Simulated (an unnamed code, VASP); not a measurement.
# Cross-check of Cu2O (Cuprite) between VASP and the unnamed code, part 2 of 2

One calculation is typed for both programs; each brings its own data sets and cutoff. How far apart do they land?

VASP 6.6.1 and the unnamed code.

So far: The structure; VASP: relaxation of cell and atoms, PBEsol.

The database entry behind the starting cell differs from later determinations by our own check (0.1 to 0.3 % short, probably kX units), so it need not match the best structure at ambient conditions.

## 3. The unnamed code: relaxation of cell and atoms, PBEsol

Level of this step: the unnamed code beside VASP: Kohn-Sham DFT, plane waves, PBEsol (unnamed code).

The unnamed code runs on its default PAW (the set named soft_2) files.

The same cell, functional, mesh and smearing now go to the unnamed code, which takes its cutoff from its data sets.

input.yaml

```yaml
crystal:
  lattice:
    - [4.26, 0.0, 0.0]
    - [0.0, 4.26, 0.0]
    - [0.0, 0.0, 4.26]
  atoms:
    - { symbol: Cu, position: [0.25, 0.25, 0.25] }
    - { symbol: Cu, position: [0.25, 0.75, 0.75] }
    - { symbol: Cu, position: [0.75, 0.75, 0.25] }
    - { symbol: Cu, position: [0.75, 0.25, 0.75] }
    - { symbol: O, position: [0.0, 0.0, 0.0] }
    - { symbol: O, position: [0.5, 0.5, 0.5] }
hamiltonian:
  xc: pbesol
  pseudopotentials: { kind: paw }
kpoints:
  mp_grid: { grid: [5, 5, 5] }
scf:
  occupations: { method: fermi_dirac, width: 0.05 }
relax:
  f_tol: 0.01
  max_steps: 60
  cell: { stress_tol: 0.05 }
output:
  forces: true
  stress: true
```

Command:

```sh
dft run input.yaml --threads 4 --pin off --max-ram 9216MiB --backend cpu --events-out ev --progress --plain --runs-dir out
```

Numbers of over 12 decimals in the logs are rounded to 6 here.

Log:

```text
Engine: dft, aarch64-unknown-linux-gnu
Pseudopotentials: kind: paw
Pseudopotential: Cu, paw, valence charge 19, recommended cutoff 420 eV (normal), Cu.paw
Pseudopotential: O, paw, valence charge 6, recommended cutoff 420 eV (normal), O.paw
Functional definition: PBEsol
  exchange = pbesol_x
  correlation = pbesol_c
Crystal: 6 atoms, lattice volume = 77.309 Å³
Basis set: ecut = 420 eV, 1503 PW (Γ), exchange–correlation on 60×60×60 points (8 copies of the dense FFT grid, shifted against one another)
Bands: 53, of which v1, the nominal top of the filled ones, is band 44 counted from 1 (43 counted from 0)
Symmetry: 48 space group operations
Space group: Pn-3m (ITA 224), of the structure as read, at distance tolerance 4.3e-5 Å
k-points: 10 of 125
Non-local potential: Cu, projectors of the file, l = 0: 3, l = 1: 2, l = 2: 3, l = 3: 1
Non-local potential: O, projectors of the file, l = 0: 2, l = 1: 2, l = 2: 1
PAW form: soft (Blöchl's): semilocal exchange-correlation on the pseudo side does not see the compensation charge
PAW frozen core: Cu, regenerated for the run's functional, and the local potential with it (the file was generated under x = pbe(κ = 0.804, μ = 0.219515), c = pbe(β = 0.066725))
PAW frozen core: O, regenerated for the run's functional, and the local potential with it (the file was generated under x = pbe(κ = 0.804, μ = 0.219515), c = pbe(β = 0.066725))
PAW one-centre angular grid: Cu, 590 points (default); XC on 64 Gauss nodes
PAW one-centre angular grid: O, 110 points (default); XC on 64 Gauss nodes
Initial density: superposition of atomic densities (neutral atoms: chi_scale 0, normalization atom), corrected by the library's trained network
Initial wavefunctions: pseudopotential atomic-orbital guess
Functional: x = pbesol(κ = 0.804, μ = 0.123457), c = pbesol(β = 0.046)
SCF iter   1: F=—  HF=-27473.968906 eV  |F-HF|=—  |Δ(HF+E_count)|=         —  Δρ=1.97e-2  dr2=1.98e-1  ethr=1.77e-3  ⟨swp⟩=6.1  Hψ=1938  notcnv=0  defer=3
preconditioner: auto → Resta (q_TF=auto, 2.788 Å⁻¹)  ε∞=11.2  [insulator: Δε(μ)=0.493 eV  Ē_g=9.879 eV  σ=0.050 eV  W_gap=0.98  n_scr=26 (ndim 8)  ℏωp=31.6 eV  f_vac=0.023  D(μ)=0.01/eV (n_scr^D=0)  ε∞_Penn≈11.2]
SCF iter   2: F=—  HF=-27473.936382 eV  |F-HF|=—  |Δ(HF+E_count)|=   3.25e-2  Δρ=9.65e-3  dr2=3.72e-2  ethr=2.25e-4  ⟨swp⟩=2.1  Hψ=933  notcnv=0  defer=33
SCF iter   3: F=—  HF=-27473.922634 eV  |F-HF|=—  |Δ(HF+E_count)|=   1.37e-2  Δρ=3.96e-3  dr2=8.14e-3  ethr=4.23e-5  ⟨swp⟩=2.0  Hψ=881  notcnv=0  defer=33
SCF iter   4: F=—  HF=-27473.921342 eV  |F-HF|=—  |Δ(HF+E_count)|=   1.29e-3  Δρ=1.36e-3  dr2=1.24e-3  ethr=9.25e-6  ⟨swp⟩=1.9  Hψ=575  notcnv=0  defer=33
SCF iter   5: F=—  HF=-27473.921157 eV  |F-HF|=—  |Δ(HF+E_count)|=   1.85e-4  Δρ=3.80e-4  dr2=6.64e-5  ethr=1.41e-6  ⟨swp⟩=2.2  Hψ=680  notcnv=0  defer=33
SCF iter   6: F=—  HF=-27473.921053 eV  |F-HF|=—  |Δ(HF+E_count)|=   1.04e-4  Δρ=8.36e-5  dr2=4.72e-6  ethr=7.55e-8  ⟨swp⟩=2.0  Hψ=750  notcnv=0  defer=33
SCF iter   7: F=—  HF=-27473.921053 eV  |F-HF|=—  |Δ(HF+E_count)|=   7.90e-8  Δρ=3.92e-5  dr2=9.86e-7  ethr=5.36e-9  ⟨swp⟩=1.0  Hψ=497  notcnv=0  defer=33
SCF iter   8: F=-27473.921053 eV  HF=-27473.921053 eV  |F-HF|=1.74e-9  |Δ(HF+E_count)|=   1.10e-8  Δρ=2.75e-6  dr2=5.21e-9  ethr=1.14e-10  ⟨swp⟩=3.1  Hψ=1906  notcnv=0
SCF 1 converged in 8 iterations: F = -27473.921053 eV  dr2 = 5.21e-9
  greatest PAW one-centre occupation: 1.000 electrons in one spin orbital (limit 2), on the Cu atom at site 2 (counted from 0), in its partial waves of l = 0
relax step   1: F+E_penalty+E_count = -27473.92105260 eV  Δ(F+E_penalty+E_count) = +0.000e0 eV  max|allowed force component| = 4.626e-18 eV/Å  Δτ_max = 0.0000 Å  P = -3.221 GPa  Ω = 77.309 Å³  (8 SCF iters, dr2 threshold 1.00e-7 eV, accepted)
[...]
relax step   2: F+E_penalty+E_count = -27473.93801392 eV  Δ(F+E_penalty+E_count) = -1.696e-2 eV  max|allowed force component| = 5.513e-17 eV/Å  Δτ_max = 0.0000 Å  P = -1.715 GPa  Ω = 76.364 Å³  energy of the carried Pulay correction = +2.366e-3 eV  (6 SCF iters, dr2 threshold 6.00e-7 eV, accepted)
[...]
relax step   3: F+E_penalty+E_count = -27473.94609372 eV  Δ(F+E_penalty+E_count) = -8.080e-3 eV  max|allowed force component| = 1.966e-17 eV/Å  Δτ_max = 0.0000 Å  P = +0.081 GPa  Ω = 75.316 Å³  energy of the carried Pulay correction = +5.028e-3 eV  (6 SCF iters, dr2 threshold 6.00e-7 eV, accepted)
[...]
relax step   4: F+E_penalty+E_count = -27473.94598997 eV  Δ(F+E_penalty+E_count) = +1.038e-4 eV  max|allowed force component| = 4.626e-17 eV/Å  Δτ_max = 0.0000 Å  P = +0.001 GPa  Ω = 75.361 Å³  energy of the carried Pulay correction = +4.912e-3 eV  (6 SCF iters, dr2 threshold 1.63e-8 eV, accepted)
[...]
relax step   5: F+E_penalty+E_count = -27473.94137547 eV  Δ(F+E_penalty+E_count) = +4.615e-3 eV  max|allowed force component| = 4.742e-17 eV/Å  Δτ_max = 0.0000 Å  P = -0.080 GPa  Ω = 75.361 Å³  stress off target by 8.04e-2 GPa  SCF on the basis re-selected at this cell (its energy is not comparable with the rows above)  (7 SCF iters)
[...]
relax step   6: F+E_penalty+E_count = -27473.94150345 eV  Δ(F+E_penalty+E_count) = -1.280e-4 eV  max|allowed force component| = 4.703e-17 eV/Å  Δτ_max = 0.0000 Å  P = +0.000 GPa  Ω = 75.316 Å³  energy of the carried Pulay correction = +1.165e-4 eV  (6 SCF iters, dr2 threshold 1.62e-8 eV, accepted)
[...]
relax step   7: F+E_penalty+E_count = -27473.94106965 eV  Δ(F+E_penalty+E_count) = +4.338e-4 eV  max|allowed force component| = 4.356e-17 eV/Å  Δτ_max = 0.0000 Å  P = +0.000 GPa  Ω = 75.316 Å³  stress off target by 1.12e-4 GPa  SCF on the basis re-selected at this cell (its energy is not comparable with the rows above)  (5 SCF iters)
basis re-selected at this cell: Δ(F+E_penalty+E_count) = +4.338e-4 eV, ΔP = +0.000 GPa vs the last step (what re-selecting the basis moved, of the pressure what is left beyond the Pulay correction that the steps carried, after the strain that the cell walked since its last selection, with what the two solves' SCF thresholds leave and, on support functions, any second-order correction that the steps lacked; it is no m [...]
SCF converged after 5 iterations
Free energy (F): -27473.941070 eV
Harris-Foulkes:  -27473.941070 eV  (|F-HF|=3.64e-12)
Internal energy: -27473.940978 eV  (E = F + TS)
E sigma→0 (E₀):  -27473.941024 eV
Entropy (-TS):   -0.000092 eV (-0.015 meV/atom)
Fermi energy:    11.610450 eV
--- Per-component energies (eV) ---
  E_band       = -1808.064104
  E_kinetic    = 1545.071069
  E_local      = -19550.432875  (includes V_loc(G=0)·N_el)
  E_nonlocal   = 1683.087612
  E_hartree    = 8522.410505
  E_xc         = -494.734196
  E_vxc        = -639.253644  (∫ρ·V_xc dr)
  E_paw        = -6822.859495  (= ΣΔE_a)
  E_vpaw       = -1891.363416  (= ΣTr[D̂ρ^β])
  E_aug_tail   = 0.005716  (compensation charges beyond the density's cutoff)
  E_ewald      = -12357.384698
  E_core_change = 0.895385  (= ΣΔE_core)
  E_smearing   = -0.000092  (= −TS)
  E_closure    = -0.000000  (closes the sum)
  Σ components = -27473.941070   (vs F -27473.941070, Δ=0.00e0)
--- Forces (eV/Å), atoms counted from 1 ---
  atom   1  Cu     0.00000000    -0.00000000    -0.00000000
  atom   2  Cu     0.00000000     0.00000000    -0.00000000
  atom   3  Cu    -0.00000000    -0.00000000    -0.00000000
  atom   4  Cu     0.00000000     0.00000000    -0.00000000
  atom   5  O     -0.00000000    -0.00000000    -0.00000000
  atom   6  O      0.00000000     0.00000000     0.00000000
  max |Σ_I F_I| component: 6.94e-18 eV/Å
--- Stress (GPa, compression-positive) ---
        0.000112      -0.000000      -0.000000
       -0.000000       0.000112      -0.000000
       -0.000000      -0.000000       0.000112
  P = ⅓ Tr σ = 0.0001 GPa (0.001 kbar)
--- Relaxed structure (5 steps of the walk, 5 accepted, 2 SCFs on fresh bases) ---
  F+E_penalty+E_count = -27473.94106965 eV   max|allowed force component| = 4.356e-17 eV/Å   (the final SCF, on the basis selected at the relaxed cell)
  cell:  # Å, volume = 75.3156 Å³
    - [4.223070, 0, 0]
    - [0, 4.223070, 0]
    - [0, 0, 4.223070]
  atoms:
    - { symbol: Cu, position: [0.250000, 0.250000, 0.250000] }
    - { symbol: Cu, position: [0.250000, 0.75, 0.75] }
    - { symbol: Cu, position: [0.75, 0.75, 0.250000] }
    - { symbol: Cu, position: [0.75, 0.250000, 0.75] }
    - { symbol: O, position: [0, 0, 0] }
    - { symbol: O, position: [0.500000, 0.500000, 0.500000] }
```

Run time: 5 s. Hardware: 4 threads of Arm Neoverse V1, shared host; peak memory 0.43 GiB; 17 s of CPU time.

## 4. Comparison

Known differences besides the PAW data sets themselves: both relaxations stop at a tolerance, which leaves soft axes loose, and VASP keeps its plane-wave basis; the data sets hold 88 valence electrons in the unnamed code (default PAW (the set named soft_2) files) and 56 in VASP; the cutoff is 420 eV in the unnamed code and 560 eV in VASP; the unnamed code makes its cores anew for this functional, VASP keeps those of its PBE data sets; the unnamed code adds a Pulay correction to the stress that steers its cell, VASP none. Total energies have different zeros and are not compared.

The two programs side by side:

```
                                         quantity  unnamed  VASP  difference
                                      volume (Å³)   75.32  75.83     -0.68 %
edge a after relaxation, in the typed setting (Å)   4.223  4.233     -0.23 %
```

The walks stopped with 0.00 GPa left in the unnamed code and 0.04 GPa in VASP; each walk ends within a tolerance, so the volume difference is uncertain by about these residues over the bulk modulus, most in soft cells.

## 5. VASP: relaxation of cell and atoms, r2SCAN

The relaxed volume is the usual yardstick between codes: its relative difference is about their pressure difference at one cell divided by the bulk modulus.

INCAR

```
SYSTEM = Cu2O
PREC = Accurate
ENCUT = 560
EDIFF = 1E-06
NELM = 100
ISMEAR = -1
SIGMA = 0.05
LREAL = .FALSE.
ALGO = Normal
METAGGA = R2SCAN
LASPH = .TRUE.
NBANDS = 34
LORBIT = 11
LWAVE = .FALSE.
LCHARG = .FALSE.
KPAR = 4
IBRION = 2
NSW = 60
ISIF = 3
EDIFFG = -0.01
```

POSCAR

```
Cu2O
1.0
    4.2600000000      0.0000000000      0.0000000000
    0.0000000000      4.2600000000      0.0000000000
    0.0000000000      0.0000000000      4.2600000000
Cu O
4 2
Direct
    0.2500000000      0.2500000000      0.2500000000
    0.2500000000      0.7500000000      0.7500000000
    0.7500000000      0.7500000000      0.2500000000
    0.7500000000      0.2500000000      0.7500000000
    0.0000000000      0.0000000000      0.0000000000
    0.5000000000      0.5000000000      0.5000000000
```

KPOINTS

```
Automatic mesh
0
Gamma
5 5 5
0 0 0
```

The projector-augmented-wave data sets are Cu and O (PBE family, release 64).

Command:

```sh
mpirun -np 4 vasp_std
```

Log:

```text
[banner, memory and clock lines left out]
running    4 mpi-ranks, on    1 nodes
[...]
[... a notice as in an earlier step ...]

 LDA part: xc-table for (None), standard interpolation
 POSCAR, INCAR and KPOINTS ok, starting setup
[...]
entering main loop
       N       E                     dE             d eps       ncg     rms          rms(c)
DAV:   1     0.516447528521E+03    0.51645E+03   -0.27494E+04   680   0.284E+03
DAV:   2     0.244924493470E+02   -0.49196E+03   -0.47735E+03   680   0.501E+02
DAV:   3    -0.691989052098E+02   -0.93691E+02   -0.90147E+02   960   0.241E+02
DAV:   4    -0.757111228423E+02   -0.65122E+01   -0.64273E+01  1048   0.690E+01
[...]
DAV:  14    -0.582106540203E+02    0.13144E-04   -0.54750E-05   986   0.161E-01    0.465E-03
DAV:  15    -0.582106535339E+02    0.48639E-06   -0.13305E-05   858   0.237E-02    0.311E-03
DAV:  16    -0.582106532714E+02    0.26253E-06   -0.25242E-07   398   0.965E-03
   1 F= -.58210653E+02 E0= -.58210645E+02  d E =-.582107E+02
[...]
N       E                     dE             d eps       ncg     rms          rms(c)
DAV:   1    -0.582148773101E+02   -0.42238E-02   -0.66254E-02   790   0.431E+00    0.519E-01
DAV:   2    -0.582120393870E+02    0.28379E-02   -0.37285E-02   814   0.360E+00    0.208E-01
DAV:   3    -0.582107925289E+02    0.12469E-02   -0.66059E-03   812   0.176E+00    0.840E-02
DAV:   4    -0.582107721687E+02    0.20360E-04   -0.18888E-04  1008   0.196E-01    0.394E-02
DAV:   5    -0.582107679446E+02    0.42241E-05   -0.14912E-04  1216   0.170E-01    0.308E-02
DAV:   6    -0.582107478497E+02    0.20095E-04   -0.58554E-05   990   0.789E-02    0.711E-03
DAV:   7    -0.582107474529E+02    0.39676E-06   -0.82543E-06   740   0.191E-02
   2 F= -.58210747E+02 E0= -.58210740E+02  d E =-.941816E-04
 trial-energy change:   -0.000094  1 .order   -0.000088   -0.000160   -0.000015
 step:   1.0814(harm=  1.1053)  dis= 0.00000  next Energy=   -58.210748 (dE=-0.948E-04)
 reached required accuracy - stopping structural energy minimisation
```

OUTCAR, selected parts (step 5):

```text
  Total       -0.0077568     -0.0077568     -0.0077568     -0.0000000      0.0000000      0.0000000
  in kB       -0.1610705     -0.1610705     -0.1610705     -0.0000000      0.0000000      0.0000000
  external PRESSURE =      -0.1610705 kB  Pullay stress =       0.0000000 kB

 POSITION                                       TOTAL-FORCE (eV/Angst)
 -----------------------------------------------------------------------------------
      1.06430      1.06430      1.06430        -0.000000      0.000000     -0.000000
      1.06430      3.19291      3.19291         0.000000     -0.000000      0.000000
      3.19291      3.19291      1.06430        -0.000000      0.000000      0.000000
      3.19291      1.06430      3.19291         0.000000      0.000000     -0.000000
      4.25721      4.25721      0.00000         0.000000     -0.000000      0.000000
      2.12861      2.12861      2.12861        -0.000000      0.000000     -0.000000
 -----------------------------------------------------------------------------------
    total drift:                                0.000000      0.000000      0.000000

  FREE ENERGIE OF THE ION-ELECTRON SYSTEM (eV)
  ---------------------------------------------------
  free  energy   TOTEN  =       -58.2107474529 eV

  energy  without entropy=      -58.2107323814  energy(sigma->0) =      -58.21073992

[... 2 parts as in an earlier step ...]

[... 2 further parts left out ...]
[key lines of the parts left out:]
E-fermi :   5.0440
```

## 6. The unnamed code: relaxation of cell and atoms, r2SCAN

The same cell, functional, mesh and smearing now go to the unnamed code, which takes its cutoff from its data sets.

Edit input.yaml of step 3 so:

```diff
@@ -13,3 +13,3 @@
 hamiltonian:
-  xc: pbesol
+  xc: r2scan
   pseudopotentials: { kind: paw }
@@ -26 +26,5 @@
   stress: true
+  write_density: true
+  write_potential: true
+  elf: true
+  volumetric_format: npy
```

Command:

```sh
dft run input.yaml --threads 4 --pin off --max-ram 9216MiB --backend cpu --events-out ev --progress --plain --runs-dir out
```

Log:

```text
[...]
Crystal: 6 atoms, lattice volume = 77.309 Å³
Basis set: ecut = 500 eV, 1935 PW (Γ), exchange–correlation on 128×128×128 points (64 copies of the dense FFT grid, shifted against one another)
Bands: 53, of which v1, the nominal top of the filled ones, is band 44 counted from 1 (43 counted from 0)
Symmetry: 48 space group operations
[...]
k-points: 10 of 125
[...]
--- Relaxed structure (3 steps of the walk, 3 accepted, 1 SCFs on fresh bases) ---
[...]
cell:  # Å, volume = 76.5549 Å³
    - [4.246107, 0, 0.0]
    - [0, 4.246107, 0]
    - [0, 0, 4.246107]
  atoms:
    - { symbol: Cu, position: [0.25, 0.25, 0.25] }
    - { symbol: Cu, position: [0.25, 0.75, 0.75] }
    - { symbol: Cu, position: [0.75, 0.75, 0.25] }
    - { symbol: Cu, position: [0.75, 0.25, 0.75] }
    - { symbol: O, position: [0, 0, 0] }
    - { symbol: O, position: [0.5, 0.5, 0.5] }
[key lines of the parts left out:]
SCF converged after 6 iterations
Free energy (F): -27659.839083 eV
Fermi energy:    11.413493 eV
P = ⅓ Tr σ = 0.0090 GPa (0.090 kbar)
```

Wall time 7.4 s (4 threads); peak memory 0.57 GiB; 28 s of CPU time.

## 7. Differences

What differs besides the data sets and the points named for the pairs above, as far as they apply: VASP keeps PBE cores, the unnamed code makes them for the functional; the cutoff is 500 eV in the unnamed code and 560 eV in VASP. Total energies have different zeros and are not compared.

Compared:

```
                                         quantity  unnamed  VASP  difference
                                      volume (Å³)   76.55  77.16     -0.78 %
edge a after relaxation, in the typed setting (Å)   4.246  4.257     -0.26 %
```

The walks stopped with 0.01 GPa left in the unnamed code and -0.02 GPa in VASP; each walk ends within a tolerance, so the volume difference is uncertain by about these residues over the bulk modulus, most in soft cells.

## 8. What came out

| Quantity | Value |
| --- | --- |
| difference in volume (relaxation of cell and atoms, PBEsol) | -0.68 % |
| difference in volume (relaxation of cell and atoms, r2SCAN) | -0.78 % |

**Reading.** The difference in volume is -0.78 % (relaxation of cell and atoms, r2SCAN), within the 1.2 % picked in this series as the mark of a large difference, as far as the stopping tolerances let one tell. Differences of this kind measure data sets and numerical settings, not the functional's error against experiment.

[Lines on the potential files, build, host, timing and source positions are cut from VASP's logs without a mark.]

[Logs are printed without paths, hosts, clocks, repeated set-up lines and the standing remarks that a program may print on its own settings, such as how far it seeks lower states.]

[Hosts, paths, dates, database ids (printed as entryN), source tags and the programs' standing remarks are cut or masked in the printed files.]
